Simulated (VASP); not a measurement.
# BaZn (Pm-3m) in VASP: notebook

BaZn is run at these levels: LDA; tasks: single point, relaxation of cell and atoms.

All numbers are computed with VASP 6.6.1; they aren't measurements. Logs are shortened: lines on timing, memory, paths and dates and some standing lists are left out, and cuts for length are marked.

### 1 The cell of the first run

It takes space group Pm-3m (No. 221, cubic). The conventional cell has a = 3.923 Å, b = 3.923 Å, c = 3.923 Å, α = 90.00°, β = 90.00°, γ = 90.00°. Within 4.5 Å of Ba (site symmetry m-3m) lie 8 Zn at 3.40 Å and 6 Ba at 3.92 Å. Zn (site symmetry m-3m) has 8 Ba at 3.40 Å and 6 Zn at 3.92 Å within 4.5 Å.

### 2 Single point, LDA

The input, INCAR:

```
PREC = Accurate ; ENCUT = 520
EDIFF = 1E-6 ; ISMEAR = -1
SIGMA = 0.05 ; LREAL = F
LASPH = T ; NELM = 100
ALGO = Normal ; ISIF = 2
LWAVE = F ; LCHARG = F
GGA = CA ; NBANDS = 18
```

The input, KPOINTS:

```
Automatic mesh
0
Gamma
  10 10 10
```

The input, POSCAR:

```
BaZn
1.0
    3.9232046089      0.0000000000      0.0000000000
    0.0000000000      3.9232046089      0.0000000000
    0.0000000000      0.0000000000      3.9232046089
Ba Zn
1 1
Direct
    0.0000000000      0.0000000000      0.0000000000
    0.5000000000      0.5000000000      0.5000000000
```

Potentials or basis: VASP PAW LDA potentials, release 64 (Ba_sv, Zn).

The run is started by

```console
$ cat potpaw_LDA.64/Ba_sv/POTCAR potpaw_LDA.64/Zn/POTCAR > POTCAR
$ mpirun -np 1 vasp_std > vasp.out
```

OUTCAR:

```text
PREC = Accurate
   ENCUT = 520
   EDIFF = 1E-6
   ISMEAR = -1
   LREAL = F
   LASPH = T
   NELM = 100
   ISIF = 2
   GGA = CA

 ion  position               nearest neighbor table
   1  0.000  0.000  0.000-   2 3.40   2 3.40   2 3.40   2 3.40   2 3.40   2 3.40   2 3.40   2 3.40

   2  0.500  0.500  0.500-   1 3.40   1 3.40   1 3.40   1 3.40   1 3.40   1 3.40   1 3.40   1 3.40

  LATTYP: Found a simple cubic cell.
 ALAT       =     3.9232046089

  Lattice vectors:

 A1 = (   3.9232046089,   0.0000000000,   0.0000000000)
 A2 = (   0.0000000000,   3.9232046089,   0.0000000000)
 A3 = (   0.0000000000,   0.0000000000,   3.9232046089)

Analysis of symmetry for initial positions (statically):
=====================================================================
 Subroutine PRICEL returns:
 Original cell was already a primitive cell.

 Routine SETGRP: Setting up the symmetry group for a
 simple cubic supercell.

 Subroutine GETGRP returns: Found 48 space group operations
 (whereof 48 operations were pure point group operations)
 out of a pool of 48 trial point group operations.

The static configuration has the point symmetry O_h .

Analysis of symmetry for dynamics (positions and initial velocities):
=====================================================================
 Subroutine PRICEL returns:
 Original cell was already a primitive cell.

 Routine SETGRP: Setting up the symmetry group for a
 simple cubic supercell.

 Subroutine GETGRP returns: Found 48 space group operations
 (whereof 48 operations were pure point group operations)
 out of a pool of 48 trial point group operations.

The dynamic configuration has the point symmetry O_h .

 Subroutine INISYM returns: Found 48 space group operations
 (whereof 48 operations are pure point group operations),
 and found     1 'primitive' translations

----------------------------------------------------------------------------------------

                                     Primitive cell

  volume of cell :      60.3841

  direct lattice vectors                    reciprocal lattice vectors
     3.923204609  0.000000000  0.000000000     0.254893665  0.000000000  0.000000000
     0.000000000  3.923204609  0.000000000     0.000000000  0.254893665  0.000000000
     0.000000000  0.000000000  3.923204609     0.000000000  0.000000000  0.254893665

  length of vectors
     3.923204609  3.923204609  3.923204609     0.254893665  0.254893665  0.254893665
[... 78 lines left out ...]
   LASPH  =      T    aspherical Exc in radial PAW
   ENCUT  =  520.0 eV  38.22 Ry    6.18 a.u.   7.29  7.29  7.29*2*pi/ulx,y,z
   NELM   =    100;   NELMIN=  2; NELMDL= -5     # of ELM steps
   EDIFF  = 0.1E-05   stopping-criterion for ELM
   LREAL  =      F    real-space projection
   EDIFFG = 0.1E-04   stopping-criterion for IOM
   NSW    =      0    number of steps for IOM
   IBRION =     -1    ionic relax: 0-MD 1-quasi-New 2-CG
   NFREE  =      0    steps in history (QN), initial steepest desc. (CG)
   ISIF   =      2    stress and relaxation
   ISYM   =      2    0-nonsym 1-usesym 2-fastsym
   POTIM  = 0.5000    time-step for ionic-motion
   TEBEG  =    0.0;   TEEND  =   0.0 temperature during run
   PSTRESS=    0.0 pullay stress
   NELECT =      22.0000    total number of electrons
   NUPDOWN=      -1.0000    fix difference up-down
   EMIN   =  10.00;   EMAX   =-10.00  energy-range for DOS
   EFERMI =   0.00;   METHOD = LEGACY
   ISMEAR =    -1;   SIGMA  =   0.05  broadening in eV -4-tet -1-fermi 0-gaus
   EFERMI_NEDOS =   21; number of points for ismear=-14 and -15
   IALGO  =     38    algorithm
   IMIX   =      4    mixing-type and parameters
     AMIX     =   0.40;   BMIX     =  1.00
     AMIX_MAG =   1.60;   BMIX_MAG =  1.00
  volume/ion in A,a.u.               =      30.19       203.75
  Fermi-wavevector in a.u.,A,eV,Ry     =   1.169252  2.209566 18.601206  1.367150
  Thomas-Fermi vector in A             =   2.305727
   LORBIT       =      0    0 simple, 1 ext, 2 COOP (PROOUT), +10 PAW based schemes
   GGA     = CA    functional components
   LHFCALC =     F    Hartree Fock is set to
   AEXX    =    0.0000 exact exchange contribution
   IVDW    =     0    specifies the selected vdW correction
   LEPSILON=     F    determine dielectric tensor
   LRPA    =     F    only Hartree local field effects (RPA)
 non-spin polarized calculation
  energy-cutoff  :      520.00
  volume of cell :       60.38
 maximum number of plane-waves:      1647
 NGX is ok and might be reduce to    30
   NGX = 15   NGY = 15   NGZ = 15

 number of electron      21.9999986 magnetization

 Free energy of the ion-electron system (eV)
  ---------------------------------------------------
  ext. energy  EPLUGINS =         0.00000000
  ---------------------------------------------------
  free energy    TOTEN  =        -4.37118851 eV

  energy without entropy =       -4.35899172  energy(sigma->0) =       -4.36509011

 E-fermi :   2.4084     XC(G=0):  -9.6212

 val. band max:        2.4079777298   @ k =   0.4000   0.4000   0.0000
 cond. band min:       2.4435471757   @ k =   0.5000   0.4000   0.4000
 fundamental gap:      0.0355694459
 Fermi energy:         2.4083650031

 k-point     1 :       0.0000    0.0000    0.0000
  band No.  band energies     occupation
      1     -25.6164      2.00000
      2     -10.5289      2.00000
      3     -10.5289      2.00000
      4     -10.5289      2.00000
      5      -4.7621      2.00000
      6      -4.7621      2.00000
[... 481 lines left out ...]
      5      -4.7310      2.00000
      6      -4.6858      2.00000
[... 10 lines left out ...]
     17       9.5952      0.00000
     18      10.3029      0.00000

 [... further k-points ...]

------------------------ aborting loop because EDIFF is reached ----------------------------------------

  FORCE on cell =-STRESS in cart. coord.  units (eV):
  Direction    XX          YY          ZZ          XY          YZ          ZX
  --------------------------------------------------------------------------------------
  -------------------------------------------------------------------------------------
  Total        0.1604411      0.1604411      0.1604411      0.0000000      0.0000000     -0.0000000
  in kB        4.2569965      4.2569965      4.2569965      0.0000000      0.0000000     -0.0000000
  external PRESSURE =       4.2569965 kB  Pullay stress =       0.0000000 kB

 VOLUME and BASIS-vectors are now :
 -----------------------------------------------------------------------------
  energy-cutoff  :      520.00
  volume of cell :       60.38
      direct lattice vectors                 reciprocal lattice vectors
     3.923204609  0.000000000  0.000000000     0.254893665  0.000000000  0.000000000
     0.000000000  3.923204609  0.000000000     0.000000000  0.254893665  0.000000000
     0.000000000  0.000000000  3.923204609     0.000000000  0.000000000  0.254893665

 POSITION                                       TOTAL-FORCE (eV/Angst)
 -----------------------------------------------------------------------------------
      0.00000      0.00000      0.00000         0.000000      0.000000      0.000000
      1.96160      1.96160      1.96160         0.000000      0.000000      0.000000
 -----------------------------------------------------------------------------------
    total drift:                                0.000000      0.000000      0.000000

  FREE ENERGIE OF THE ION-ELECTRON SYSTEM (eV)
  ---------------------------------------------------
  free  energy   TOTEN  =        -4.3711885054 eV

  energy  without entropy=       -4.3589917236  energy(sigma->0) =       -4.36509011
```

Wall time 60 s (1 thread of Intel Xeon 8259CL, shared host); peak memory 0.16 GiB.

Results:

- Free energy: -4.3712 eV
- Pressure: 0.4 GPa
- Band gap on the k mesh: zero (bands 11 and 12 overlap by 2.53 eV)

Levels at points of the mesh, in eV from the Fermi level:
```
           k point  band 8  band 9  band 10  band 11  band 12  band 13  band 14  band 15
(0.00, 0.00, 0.00)   -7.08   -7.08    -5.56     0.45     0.45     4.27     4.27     4.27
(0.50, 0.00, 0.00)   -7.07   -7.05    -3.13    -1.95     1.06     1.72     1.72     5.77
(0.50, 0.50, 0.00)   -7.12   -7.00    -3.96     1.08     1.08     1.08     3.49     3.49
(0.50, 0.50, 0.50)   -7.00   -7.00    -1.75    -1.45    -1.45    -1.45     6.78     6.78
```

Caveat: spin-orbit coupling is left out, which moves the levels of the heavy elements.

### 3 Relaxation of cell and atoms, LDA

This run uses another cell than the first one, of 33.92 Å³/atom.

The input, INCAR:

```
  PREC = Accurate
  ENCUT = 600
  EDIFF = 1E-7
  ISMEAR = -1
  SIGMA = 0.05
  LREAL = F
  LASPH = T
  NELM = 60
  ALGO = Normal
  ISIF = 3
  LWAVE = F
  LCHARG = F
  IBRION = 2
  NSW = 80
  EDIFFG = -0.01
```

KPOINTS is that of step 2.

The input, POSCAR:

```
BaZn
1.0
    4.0785133000      0.0000000000      0.0000000000
    0.0000000000      4.0785133000      0.0000000000
    0.0000000000      0.0000000000      4.0785133000
Ba Zn
1 1
Direct
    0.0000000000      0.0000000000      0.0000000000
    0.5000000000      0.5000000000      0.5000000000
```

Potentials or basis: VASP PAW LDA potentials, release 64 (Ba_sv, Zn).

The run is started by

```console
$ cat potpaw_LDA.64/Ba_sv/POTCAR potpaw_LDA.64/Zn/POTCAR > POTCAR
$ mpirun -np 1 vasp_std > vasp.out
```

Wall time 4.3 min (1 thread of Intel Xeon 8259CL, shared host); peak memory 0.2 GiB.

The run converged. Its results:

```yaml
Free_energy: -4.3733 eV
Relaxed_volume: 30.73 Å³/atom
Relaxed_cell: a = 3.946 Å, b = 3.946 Å, c = 3.946 Å, α = 90.00°, β = 90.00°, γ = 90.00°
Space_group_after_relaxing_to_0.1_Å: Pm-3m (No. 221)
Energy_gained_by_relaxing: 25.2 meV/atom
Ionic_steps: 3
Pressure_after_relaxing: 0.0 GPa
Band_gap_on_the_k_mesh: zero (bands 11 and 12 overlap by 2.45 eV)
```

The path:
```tsv
step	energy change (eV)	largest force (eV/Å)	pressure (GPa)	volume (Å³)
1	0.0000	0.0000	-2.28	67.84
2	-0.0458	0.0000	-0.79	63.22
3	-0.0505	0.0000	-0.05	61.46
```

Final structure:
```yaml
crystal:
  lattice:
    - [3.94634, 0.00000, 0.00000]
    - [0.00000, 3.94634, 0.00000]
    - [0.00000, 0.00000, 3.94634]
  atoms:
    - { symbol: Ba, position: [0.00000, 0.00000, 0.00000] }
    - { symbol: Zn, position: [0.50000, 0.50000, 0.50000] }
```

Levels at points of the mesh, in eV from the Fermi level:
```tsv
k point	band 7	band 8	band 9	band 10	band 11	band 12	band 13	band 14	band 15
(0.00, 0.00, 0.00)	-7.07	-7.07	-7.07	-5.52	0.46	0.46	4.21	4.21	4.21
(0.50, 0.00, 0.00)	-7.06	-7.06	-7.04	-3.16	-1.94	1.07	1.71	1.71	5.69
(0.50, 0.50, 0.00)	-7.11	-7.11	-7.00	-3.93	1.04	1.04	1.06	3.45	3.45
(0.50, 0.50, 0.50)	-7.05	-6.99	-6.99	-1.77	-1.41	-1.41	-1.41	6.64	6.64
```

Caveat: spin-orbit coupling is left out, which moves the levels of the heavy elements.

The gap in the log of VASP goes by the Fermi energy; the results here count the filled bands.